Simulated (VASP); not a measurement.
# In2Bi (P6_3/mmc) in VASP: notebook

In2Bi is run at these levels: r2SCAN; tasks: single point.

All numbers are computed with VASP 6.6.1; they aren't measurements. Logs are shortened: lines on timing, memory, paths and dates and some standing lists are left out, and cuts for length are marked.

**1. The cell of the first run**

The structure is hexagonal, space group P6_3/mmc (No. 194). The conventional cell has a = 5.434 Å, b = 5.434 Å, c = 6.395 Å, α = 90.00°, β = 90.00°, γ = 120.00°. In (site symmetry -3m) has 8 In at 3.20 to 3.52 Å and 6 Bi at 3.52 Å within 4.2 Å. Within 4.1 Å of In (site symmetry -6m2) lie 5 Bi at 3.14 to 3.20 Å and 6 In at 3.52 Å. Bi (site symmetry -6m2) has 11 In at 3.14 to 3.52 Å within 4.1 Å.

**2. Single point, r2SCAN**

Input file POSCAR:

```
In2Bi
1.0
    5.4341997219      0.0000000000      0.0000000000
   -2.7170998609      4.7061550084      0.0000000000
    0.0000000000      0.0000000000      6.3952328500
In Bi
4 2
Direct
    0.0000000000      0.0000000000      0.0000000000
    0.0000000000      0.0000000000      0.5000000000
    0.3333333333      0.6666666667      0.7500000000
    0.6666666667      0.3333333333      0.2500000000
    0.3333333333      0.6666666667      0.2500000000
    0.6666666667      0.3333333333      0.7500000000
```

Input file INCAR.step1:

```
SYSTEM = In2Bi
ALGO = Normal ; EDIFF = 1E-5
ENCUT = 550 ; GGA = PE
GGA_COMPAT = .False. ; ISMEAR = -1
LASPH = .True. ; LCHARG = .False.
LREAL = .False. ; LWAVE = .True.
NBANDS = 50 ; NELM = 120
PREC = Accurate ; SIGMA = 0.1
```

Input file INCAR.step2:

```
SYSTEM = In2Bi
ALGO = Normal ; EDIFF = 1E-6
ENCUT = 550 ; GGA_COMPAT = .False.
ISIF = 2 ; ISMEAR = -1
ISTART = 1 ; LASPH = .True.
LCHARG = .False. ; LMIXTAU = .True.
LREAL = .False. ; LWAVE = .False.
METAGGA = R2SCAN ; NBANDS = 50
NELM = 120 ; PREC = Accurate
SIGMA = 0.1
```

Input file KPOINTS:

```
k-points
0
Gamma
  7 7 5
  0 0 0
```

Potentials or basis: VASP PAW PBE potentials, release 64 (In_d, Bi_d).

Command:

```sh
$ cat potpaw_PBE.64/In_d/POTCAR potpaw_PBE.64/Bi_d/POTCAR > POTCAR
$ cp INCAR.step1 INCAR
$ mpirun -np 1 vasp_std > vasp.out
$ cp INCAR.step2 INCAR
$ mpirun -np 1 vasp_std > vasp.out
```

OUTCAR:

```text
SYSTEM = In2Bi
   EDIFF = 1E-6
   ENCUT = 550
   ISIF = 2
   ISMEAR = -1
   ISTART = 1
   LASPH = .True.
   LREAL = .False.
   METAGGA = R2SCAN
   NELM = 120
   PREC = Accurate

 ion  position               nearest neighbor table
   1  0.000  0.000  0.000-   2 3.20   2 3.20   4 3.52   5 3.52   6 3.52   3 3.52   3 3.52   5 3.52
                             4 3.52   6 3.52   4 3.52   6 3.52   3 3.52   5 3.52
   2  0.000  0.000  0.500-   1 3.20   1 3.20   4 3.52   5 3.52   6 3.52   3 3.52   3 3.52   5 3.52
                             4 3.52   6 3.52   4 3.52   6 3.52   3 3.52   5 3.52
   3  0.333  0.667  0.750-   6 3.14   6 3.14   6 3.14   5 3.20   5 3.20   1 3.52   2 3.52   2 3.52
                             1 3.52   2 3.52   1 3.52
   4  0.667  0.333  0.250-   5 3.14   5 3.14   5 3.14   6 3.20   6 3.20   1 3.52   2 3.52   1 3.52
                             2 3.52   1 3.52   2 3.52
   5  0.333  0.667  0.250-   4 3.14   4 3.14   4 3.14   3 3.20   3 3.20   1 3.52   2 3.52   2 3.52
                             1 3.52   2 3.52   1 3.52
   6  0.667  0.333  0.750-   3 3.14   3 3.14   3 3.14   4 3.20   4 3.20   1 3.52   2 3.52   1 3.52
                             2 3.52   1 3.52   2 3.52

  LATTYP: Found a hexagonal cell.
 ALAT       =     5.4341997219
 C/A-ratio  =     1.1768490628

  Lattice vectors:

 A1 = (   5.4341997219,   0.0000000000,   0.0000000000)
 A2 = (  -2.7170998609,   4.7061550084,   0.0000000000)
 A3 = (   0.0000000000,   0.0000000000,   6.3952328500)

Analysis of symmetry for initial positions (statically):
=====================================================================
 Subroutine PRICEL returns:
 Original cell was already a primitive cell.

 Routine SETGRP: Setting up the symmetry group for a
 hexagonal supercell.

 Subroutine GETGRP returns: Found 24 space group operations
 (whereof 12 operations were pure point group operations)
 out of a pool of 24 trial point group operations.

The static configuration has the point symmetry D_3d.
 The point group associated with its full space group is D_6h.

Analysis of symmetry for dynamics (positions and initial velocities):
=====================================================================
 Subroutine PRICEL returns:
 Original cell was already a primitive cell.

 Routine SETGRP: Setting up the symmetry group for a
 hexagonal supercell.

 Subroutine GETGRP returns: Found 24 space group operations
 (whereof 12 operations were pure point group operations)
 out of a pool of 24 trial point group operations.

The dynamic configuration has the point symmetry D_3d.
 The point group associated with its full space group is D_6h.

 Subroutine INISYM returns: Found 24 space group operations
 (whereof 12 operations are pure point group operations),
 and found     1 'primitive' translations

----------------------------------------------------------------------------------------

                                     Primitive cell

  volume of cell :     163.5529

  direct lattice vectors                    reciprocal lattice vectors
     5.434199722  0.000000000  0.000000000     0.184019736  0.106243844  0.000000000
    -2.717099861  4.706155008  0.000000000     0.000000000  0.212487689  0.000000000
     0.000000000  0.000000000  6.395232850     0.000000000  0.000000000  0.156366472

  length of vectors
     5.434199722  5.434199722  6.395232850     0.212487689  0.212487689  0.156366472

  position of ions in fractional coordinates (direct lattice)
     0.000000000  0.000000000  0.000000000
     0.000000000  0.000000000  0.500000000
     0.333333333  0.666666667  0.750000000
     0.666666667  0.333333333  0.250000000
     0.333333333  0.666666667  0.250000000
     0.666666667  0.333333333  0.750000000

  ion indices of the primitive-cell ions
   primitive index   ion index
                 1           1
                 2           2
                 3           3
                 4           4
                 5           5
                 6           6

----------------------------------------------------------------------------------------

 KPOINTS: k-points

Automatic generation of k-mesh.
 Grid dimensions read from file:
 generate k-points for:    7    7    5

 Generating k-lattice:

  Cartesian coordinates                     Fractional coordinates (reciprocal lattice)
     0.026288534  0.015177692  0.000000000     0.142857143  0.000000000  0.000000000
     0.000000000  0.030355384  0.000000000     0.000000000  0.142857143  0.000000000
     0.000000000  0.000000000  0.031273294     0.000000000  0.000000000  0.200000000

  Length of vectors
     0.030355384  0.030355384  0.031273294

  Shift w.r.t. Gamma in fractional coordinates (k-lattice)
     0.000000000  0.000000000  0.000000000

 Subroutine IBZKPT returns following result:
 ===========================================

 Found     24 irreducible k-points:

 Following reciprocal coordinates:
            Coordinates               Weight
  0.000000  0.000000  0.000000      1.000000
  0.142857  0.000000  0.000000      6.000000
  0.285714  0.000000  0.000000      6.000000
  0.428571  0.000000  0.000000      6.000000
  0.142857  0.142857  0.000000      6.000000
  0.285714  0.142857  0.000000     12.000000
[... 16 lines left out ...]
  0.428571  0.142857  0.400000     12.000000
  0.285714  0.285714  0.400000     12.000000
   k-points           NKPTS =     24   k-points in BZ     NKDIM =     24   number of bands    NBANDS=     50
   number of dos      NEDOS =    301   number of ions     NIONS =      6
   total plane-waves  NPLWV =  88200
   dimension x,y,z NGX =    42 NGY =   42 NGZ =   50
   dimension x,y,z NGXF=    84 NGYF=   84 NGZF=  100
   ions per type =               4   2
   NGX,Y,Z   is equivalent  to a cutoff of  12.85, 12.85, 13.00 a.u.
   NGXF,Y,Z  is equivalent  to a cutoff of  25.70, 25.70, 26.00 a.u.
 SYSTEM =  In2Bi
   PREC   = accura    normal or accurate (medium, high low for compatibility)
   ISTART =      1    job   : 0-new  1-cont  2-samecut
   ICHARG =      0    charge: 1-file 2-atom 10-const
   ISPIN  =      1    spin polarized calculation?
   LNONCOLLINEAR =      F non collinear calculations
   LSORBIT =      F    spin-orbit coupling
   LASPH  =      T    aspherical Exc in radial PAW
   ENCUT  =  550.0 eV  40.42 Ry    6.36 a.u.  10.39 10.39 12.23*2*pi/ulx,y,z
   NELM   =    120;   NELMIN=  2; NELMDL=  0     # of ELM steps
   EDIFF  = 0.1E-05   stopping-criterion for ELM
   LREAL  =      F    real-space projection
   EDIFFG = 0.1E-04   stopping-criterion for IOM
   NSW    =      0    number of steps for IOM
   IBRION =     -1    ionic relax: 0-MD 1-quasi-New 2-CG
   NFREE  =      0    steps in history (QN), initial steepest desc. (CG)
   ISIF   =      2    stress and relaxation
   ISYM   =      2    0-nonsym 1-usesym 2-fastsym
   POTIM  = 0.5000    time-step for ionic-motion
   TEBEG  =    0.0;   TEEND  =   0.0 temperature during run
   PSTRESS=    0.0 pullay stress
   NELECT =      82.0000    total number of electrons
   NUPDOWN=      -1.0000    fix difference up-down
   EMIN   =  10.00;   EMAX   =-10.00  energy-range for DOS
   EFERMI =   0.00;   METHOD = LEGACY
   ISMEAR =    -1;   SIGMA  =   0.10  broadening in eV -4-tet -1-fermi 0-gaus
   EFERMI_NEDOS =   21; number of points for ismear=-14 and -15
   IALGO  =     38    algorithm
   IMIX   =      4    mixing-type and parameters
     AMIX     =   0.40;   BMIX     =  1.00
     AMIX_MAG =   1.60;   BMIX_MAG =  1.00
  volume/ion in A,a.u.               =      27.26       183.95
  Fermi-wavevector in a.u.,A,eV,Ry     =   1.300549  2.457681 23.013271  1.691428
  Thomas-Fermi vector in A             =   2.431741
   LORBIT       =      0    0 simple, 1 ext, 2 COOP (PROOUT), +10 PAW based schemes
   METAGGA = R2SCAN    functional components
   LHFCALC =     F    Hartree Fock is set to
   AEXX    =    0.0000 exact exchange contribution
   IVDW    =     0    specifies the selected vdW correction
   LEPSILON=     F    determine dielectric tensor
   LRPA    =     F    only Hartree local field effects (RPA)
 non-spin polarized calculation
  energy-cutoff  :      550.00
  volume of cell :      163.55
 maximum number of plane-waves:      4830
 NGX is ok and might be reduce to    42
   NGX = 21   NGY = 21   NGZ = 25

 number of electron      82.0000011 magnetization

 Free energy of the ion-electron system (eV)
  ---------------------------------------------------
  ext. energy  EPLUGINS =         0.00000000
  ---------------------------------------------------
  free energy    TOTEN  =      -207.10339428 eV

  energy without entropy =     -206.99920850  energy(sigma->0) =     -207.05130139

 E-fermi :   7.8178     XC(G=0): -11.1163

 val. band max:        7.8046184268   @ k =   0.4286   0.1429   0.0000
 cond. band min:       7.8332542968   @ k =   0.2857   0.1429   0.4000
 fundamental gap:      0.0286358700
 Fermi energy:         7.8177600992

 k-point     1 :       0.0000    0.0000    0.0000
  band No.  band energies     occupation
      1     -15.5410      2.00000
      2     -15.5410      2.00000
      3     -15.5405      2.00000
      4     -15.5405      2.00000
      5     -15.5289      2.00000
      6     -15.5243      2.00000
[... 42 lines left out ...]
     49      10.6898      0.00000
     50      12.6015      0.00000

 k-point     2 :       0.1429    0.0000    0.0000
  band No.  band energies     occupation
      1     -15.5420      2.00000
      2     -15.5414      2.00000
      3     -15.5405      2.00000
      4     -15.5400      2.00000
      5     -15.5283      2.00000
      6     -15.5242      2.00000
[... 42 lines left out ...]
     49      11.7023      0.00000
     50      12.7089      0.00000

 k-point     3 :       0.2857    0.0000    0.0000
  band No.  band energies     occupation
      1     -15.5436      2.00000
      2     -15.5417      2.00000
      3     -15.5407      2.00000
      4     -15.5392      2.00000
      5     -15.5269      2.00000
      6     -15.5240      2.00000
[... 1102 lines left out ...]
     49      12.3952      0.00000
     50      12.8205      0.00000

 k-point    24 :       0.2857    0.2857    0.4000
  band No.  band energies     occupation
      1     -15.5427      2.00000
      2     -15.5414      2.00000
      3     -15.5409      2.00000
      4     -15.5407      2.00000
      5     -15.5231      2.00000
      6     -15.5229      2.00000
[... 42 lines left out ...]
     49      13.1399      0.00000
     50      13.3212      0.00000

------------------------ aborting loop because EDIFF is reached ----------------------------------------

  FORCE on cell =-STRESS in cart. coord.  units (eV):
  Direction    XX          YY          ZZ          XY          YZ          ZX
  --------------------------------------------------------------------------------------
  -------------------------------------------------------------------------------------
  Total        3.0609314      3.0609314      2.7878798      0.0000000     -0.0000000      0.0000000
  in kB       29.9851342     29.9851342     27.3102983      0.0000000     -0.0000000      0.0000000
  external PRESSURE =      29.0935222 kB  Pullay stress =       0.0000000 kB

 VOLUME and BASIS-vectors are now :
 -----------------------------------------------------------------------------
  energy-cutoff  :      550.00
  volume of cell :      163.55
      direct lattice vectors                 reciprocal lattice vectors
     5.434199722  0.000000000  0.000000000     0.184019736  0.106243844  0.000000000
    -2.717099861  4.706155008  0.000000000     0.000000000  0.212487689  0.000000000
     0.000000000  0.000000000  6.395232850     0.000000000  0.000000000  0.156366472

 POSITION                                       TOTAL-FORCE (eV/Angst)
 -----------------------------------------------------------------------------------
      0.00000      0.00000      0.00000        -0.000000      0.000000      0.000000
      0.00000      0.00000      3.19762        -0.000000      0.000000      0.000000
     -0.00000      3.13744      4.79642        -0.000000      0.000000      0.000000
      2.71710      1.56872      1.59881         0.000000     -0.000000      0.000000
     -0.00000      3.13744      1.59881        -0.000000      0.000000      0.000000
      2.71710      1.56872      4.79642         0.000000      0.000000      0.000000
 -----------------------------------------------------------------------------------
    total drift:                                0.000000     -0.000000      0.000000

  FREE ENERGIE OF THE ION-ELECTRON SYSTEM (eV)
  ---------------------------------------------------
  free  energy   TOTEN  =      -207.1033942814 eV

  energy  without entropy=     -206.9992085006  energy(sigma->0) =     -207.05130139
```

Run time: 7.5 min. Hardware: 1 thread of AMD EPYC 9R45 (Zen 5), shared host; peak memory 0.39 GiB.

What came out:

```yaml
Free_energy: -207.1034 eV
Pressure: 2.9 GPa
Band_gap_on_the_k_mesh: zero (bands 41 and 42 overlap by 1.77 eV)
```

Levels at points of the mesh, in eV from the Fermi level:
| k point | band 38 | band 39 | band 40 | band 41 | band 42 | band 43 | band 44 | band 45 |
| --- | --- | --- | --- | --- | --- | --- | --- | --- |
| (0.00, 0.00, 0.00) | -1.97 | -1.97 | -1.72 | -0.84 | -0.11 | -0.11 | 0.18 | 0.31 |

Caveat: the PAW data sets were made with another functional, which shifts forces and pressure a little; spin-orbit coupling is left out, which moves the levels of the heavy elements.

**3. Single point, r2SCAN**

This run uses another cell than the first one, of 27.84 Å³/atom.

POSCAR: that of step 2 with these lines changed.

```diff
@@ -2,5 +2,5 @@
 1.0
-    5.4341997219      0.0000000000      0.0000000000
-   -2.7170998609      4.7061550084      0.0000000000
-    0.0000000000      0.0000000000      6.3952328500
+    5.4724699992      0.0000000000      0.0000000000
+   -2.7362349996      4.7392980407      0.0000000000
+    0.0000000000      0.0000000000      6.4402711900
 In Bi
```

Input file INCAR.step1:

```
ALGO = Normal
EDIFF = 1E-5
ENCUT = 550
GGA = PE
GGA_COMPAT = F
ISMEAR = -1
LASPH = T
LCHARG = F
LREAL = F
LWAVE = T
NBANDS = 50
NELM = 120
PREC = Accurate
SIGMA = 0.1
```

Input file INCAR.step2:

```
ALGO = Normal
EDIFF = 1E-6
ENCUT = 550
GGA_COMPAT = F
ISIF = 2
ISMEAR = -1
ISTART = 1
LASPH = T
LCHARG = T
LELF = T
LMIXTAU = T
LREAL = F
LVHAR = T
LWAVE = F
METAGGA = R2SCAN
NBANDS = 50
NELM = 120
PREC = Accurate
SIGMA = 0.1
```

Input file KPOINTS:

```
k-points
0
Gamma
  7 7 5
```

Potentials or basis: VASP PAW PBE potentials, release 64 (In_d, Bi_d).

Command:

```sh
$ cat potpaw_PBE.64/In_d/POTCAR potpaw_PBE.64/Bi_d/POTCAR > POTCAR
$ cp INCAR.step1 INCAR
$ mpirun -np 1 vasp_std > vasp.out
$ cp INCAR.step2 INCAR
$ mpirun -np 1 vasp_std > vasp.out
```

It took 7.7 min on 1 thread of AMD EPYC 9R45 (Zen 5), shared host; peak memory 0.39 GiB.

The run converged. Its results:

| Quantity | Value |
| --- | --- |
| Free energy | -207.1567 eV |
| Pressure | 1.8 GPa |
| Band gap on the k mesh | zero (bands 41 and 42 overlap by 1.75 eV) |

Stress tensor (GPa, compression positive):
```
1.86 0.00 0.00
0.00 1.86 0.00
0.00 0.00 1.70
```

Levels at points of the mesh, in eV from the Fermi level:
```csv
k point,band 37,band 38,band 39,band 40,band 41,band 42,band 43,band 44,band 45,band 46
"(0.00, 0.00, 0.00)",-2.61,-1.91,-1.91,-1.80,-0.81,-0.09,-0.09,0.09,0.30,2.42
```

Caveat: the PAW data sets were made with another functional, which shifts forces and pressure a little; spin-orbit coupling is left out, which moves the levels of the heavy elements.

The gap in the log of VASP goes by the Fermi energy; the results here count the filled bands.